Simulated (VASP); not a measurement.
# AlZn2SbH12O12 (P1) in VASP: further runs, part 2 of 2

VASP 6.6.1.

**4. Single point, PBEsol**

This run uses another cell than the first one, of 9.44 Å³/atom.

INCAR reads:

```
PREC     = Accurate       # precision mode
ENCUT    = 520            # plane-wave cutoff, eV
EDIFF    = 1E-6           # SCF threshold, eV
ISMEAR   = -1             # smearing method
SIGMA    = 0.05           # smearing width, eV
LREAL    = Auto         
LASPH    = True           # aspherical terms in the spheres
NELM     = 80             # most SCF steps
ALGO     = Normal         # electronic algorithm
ISIF     = 2              # what is computed and relaxed
LWAVE    = False          # write WAVECAR
LCHARG   = False          # write CHGCAR
GGA      = PS             # functional
NBANDS   = 78             # bands
```

KPOINTS reads:

```
regular mesh
0
Gamma
  2 2 1
```

POSCAR reads:

```
AlZn2SbH12O12
1.0
    5.5199990000      0.0000000000      0.0000000000
   -2.7600000000      4.7804600000      0.0000000000
    0.0000000000      0.0000000000     10.0193000000
Al Zn Sb H O
1 2 1 12 12
Direct
   -0.0182169349     -0.0262527037      0.0025550687
    0.6667639104      0.3303029416      0.9887816514
    0.3235700639      0.6547487062      0.0080245127
    0.0075452446      0.0017571531      0.5022207140
    0.5708130123      0.9033649481      0.5927559810
    0.4236537482      0.1068725604      0.3730400327
    0.3117407167      0.5069595813      0.5945125907
    0.7313002870      0.5235061061      0.4117952352
    0.1803740531      0.7208929685      0.6284770393
    0.8981036192      0.3240692318      0.3653249229
    0.6696193438      0.7034051116      0.8115636821
    0.3425282208      0.3284621145      0.2043955167
    0.0140272632      0.3972211879      0.8006148134
    0.9723697044      0.6699564477      0.1993652251
    0.2922367086      1.0038573694      0.7871408182
    0.7415397050     -0.0177179602      0.2073498149
    0.7031435408      0.7239679863      0.9076682004
    0.3309241703      0.3093844525      0.1016338467
    0.0019711931      0.3409713710      0.8889543182
    0.9883073677      0.6882810441      0.0978611280
    0.3218625420      1.0076017789      0.8831954328
    0.7108639709      0.0165465248      0.1108161249
    0.6534654707      0.7786698351      0.6115596898
    0.3422411646      0.2230329299      0.3866537582
    0.1184917853      0.3321646871      0.6174383440
    0.8955151891      0.6858126624      0.3637280050
    0.2514364745      0.9144308288      0.6169492879
    0.7990492159      0.1077720554      0.3821424650
```

Potentials or basis: VASP PAW PBE potentials, release 64 (Al, Zn, Sb, H, O).

Started as:

```sh
cat potpaw_PBE.64/Al/POTCAR potpaw_PBE.64/Zn/POTCAR potpaw_PBE.64/Sb/POTCAR potpaw_PBE.64/H/POTCAR potpaw_PBE.64/O/POTCAR > POTCAR
mpirun -np 1 vasp_std > vasp.out
```

OUTCAR:

```text
PREC = Accurate
   ENCUT = 520
   EDIFF = 1E-6
   ISMEAR = -1
   LREAL = Auto
   LASPH = True
   NELM = 80
   ISIF = 2
   GGA = PS

 ion  position               nearest neighbor table
   1  0.982  0.974  0.003-  17 1.75  20 1.86  22 1.96  18 2.14  21 2.15  19 2.28   2 3.08   3 3.15
                             3 3.16
   2  0.667  0.330  0.989-  19 2.08  18 2.12  21 2.13  20 2.18  22 2.23  17 2.23   1 3.08
   3  0.324  0.655  0.008-  19 2.12  18 2.14  20 2.15  17 2.18  22 2.31  21 2.32   1 3.15   1 3.16

   4  0.008  0.002  0.502-  28 1.95  25 1.98  24 2.00  27 2.00  23 2.03  26 2.07
   5  0.571  0.903  0.593-  23 1.02
   6  0.424  0.107  0.373-  24 0.96
   7  0.312  0.507  0.595-  25 1.05
   8  0.731  0.524  0.412-  26 1.02
   9  0.180  0.721  0.628-  27 0.94
  10  0.898  0.324  0.365-  28 1.05
  11  0.670  0.703  0.812-  17 0.98
  12  0.343  0.328  0.204-  18 1.03
  13  0.014  0.397  0.801-  19 0.93
  14  0.972  0.670  0.199-  20 1.02
  15  0.292  0.004  0.787-  21 0.97
  16  0.742  0.982  0.207-  22 1.02
  17  0.703  0.724  0.908-  11 0.98   1 1.75   3 2.18   2 2.23
[... 232 lines left out ...]
 Fermi energy:         1.3177579786

 k-point     1 :       0.0000    0.0000    0.0000
  band No.  band energies     occupation
      1     -19.6676      2.00000
      2     -18.7704      2.00000
      3     -18.6493      2.00000
      4     -18.2965      2.00000
      5     -17.9388      2.00000
      6     -17.8816      2.00000
[... 281 lines left out ...]
     69       9.0656      0.00000
     70       9.2310      0.00000
 [bands above 70 left out]

------------------------ aborting loop because EDIFF is reached ----------------------------------------

  FORCE on cell =-STRESS in cart. coord.  units (eV):
  Direction    XX          YY          ZZ          XY          YZ          ZX
  --------------------------------------------------------------------------------------
  -------------------------------------------------------------------------------------
  Total       -7.3756139     -8.5173586     -7.6005472     -2.8440709      1.0638191      1.6079624
  in kB      -44.6953858    -51.6142294    -46.0584559    -17.2347480      6.4466232      9.7440701
  external PRESSURE =     -47.4560237 kB  Pullay stress =       0.0000000 kB

 VOLUME and BASIS-vectors are now :
 -----------------------------------------------------------------------------
  energy-cutoff  :      520.00
  volume of cell :      264.39
      direct lattice vectors                 reciprocal lattice vectors
     5.519999000  0.000000000  0.000000000     0.181159453  0.104592464  0.000000000
    -2.760000000  4.780460000  0.000000000     0.000000000  0.209184890  0.000000000
     0.000000000  0.000000000 10.019300000     0.000000000  0.000000000  0.099807372

 POSITION                                       TOTAL-FORCE (eV/Angst)
 -----------------------------------------------------------------------------------
      2.73190      4.65496      0.02560         1.056847      2.337766      0.594059
      2.76890      1.57900      9.90690        -0.089788     -0.297203      0.183982
     -0.02100      3.13000      0.08040         0.018995      0.159377     -0.095988
      0.03680      0.00840      5.03190         0.574934      0.292892     -0.421575
      0.65760      4.31850      5.93900         0.241655     -0.409309      0.436756
      2.04360      0.51090      3.73760         1.283692     -0.666124     -0.187669
[... 20 lines left out ...]
     -1.13590      4.37140      6.18140        -0.394709      1.772914     -0.220795
      4.11330      0.51520      3.82880        -1.253275      2.341253     -1.004367
 -----------------------------------------------------------------------------------
    total drift:                               -0.001910      0.007378     -0.006101

  FREE ENERGIE OF THE ION-ELECTRON SYSTEM (eV)
  ---------------------------------------------------
  free  energy   TOTEN  =      -149.2559472387 eV

  energy  without entropy=     -149.2559472387  energy(sigma->0) =     -149.25594724
```

Wall time 4.1 min (1 thread of Intel Xeon (Emerald Rapids), shared host); peak memory 0.41 GiB.

Results:

- Free energy: -149.2559 eV
- Pressure: -4.7 GPa
- Largest force: 4.392 eV/Å
- Band gap on the k mesh: 2.52 eV (least direct gap 2.63 eV)

Forces on the atoms (eV/Å):
```
Al   1.057  2.338  0.594
Zn  -0.090 -0.297  0.184
Zn   0.019  0.159 -0.096
Sb   0.575  0.293 -0.422
H    0.242 -0.409  0.437
H    1.284 -0.666 -0.188
H   -0.020 -1.910  0.168
H   -0.047  0.666 -0.995
H   -0.104 -2.395  0.150
H    0.278 -2.043  0.561
H    0.040  0.453 -0.446
H    0.042 -0.596 -1.451
H    0.182  0.155 -2.926
H   -0.246  0.384 -0.842
H    0.057  0.026 -0.747
H   -0.688  0.637 -0.603
O   -0.829 -1.552 -0.828
O   -0.702  0.018  0.341
O    0.202 -0.890  4.296
O    0.711 -0.117  0.644
O   -0.766  0.042  2.708
O    0.898 -0.728 -0.437
O    0.106  0.742 -0.532
O   -0.758  0.881  0.025
O    0.276  1.678 -0.201
O   -0.070 -0.982  1.832
O   -0.395  1.773 -0.221
O   -1.253  2.341 -1.004
```

Stress tensor (GPa, compression positive):
```
-4.47 -1.72  0.97
-1.72 -5.16  0.64
 0.97  0.64 -4.61
```

Caveat: the k points lie up to 0.66 Å⁻¹ apart; the PAW data sets were made with another functional, which shifts forces and pressure a little; spin-orbit coupling is left out, which moves the levels of the heavy elements. A k mesh can miss the band edges.

**5. Summary**

| cell | gap on the mesh (eV) | pressure (GPa) | largest force (eV/Å) |
| --- | --- | --- | --- |
| a = 5.283, b = 5.283, c = 9.590 Å, angles 90.0, 90.0, 120.0°, 28 atoms, atomic positions A | 1.48 | 7.3 | 7.45 |
| a = 5.407, b = 5.407, c = 9.813 Å, angles 90.0, 90.0, 120.0°, 28 atoms, atomic positions B | 2.81 | 2.3 | 5.45 |
| a = 5.520, b = 5.520, c = 10.019 Å, angles 90.0, 90.0, 120.0°, 28 atoms, atomic positions C | 2.52 | -4.7 | 4.39 |

Alike in all rows: task single point; level PBEsol; potentials or basis VASP PAW PBE potentials, release 64 (Al, Zn, Sb, H, O); no spin polarisation; k mesh 2 × 2 × 1; cutoff (eV) 520; smearing fermi-dirac 0.05 eV.

Caveats: all runs use coarse meshes; the PAW data sets were made with another functional, which shifts forces and pressure a little; spin-orbit coupling is left out, which moves the levels of the heavy elements.

Absolute energies hang on the potentials; compare differences alone.
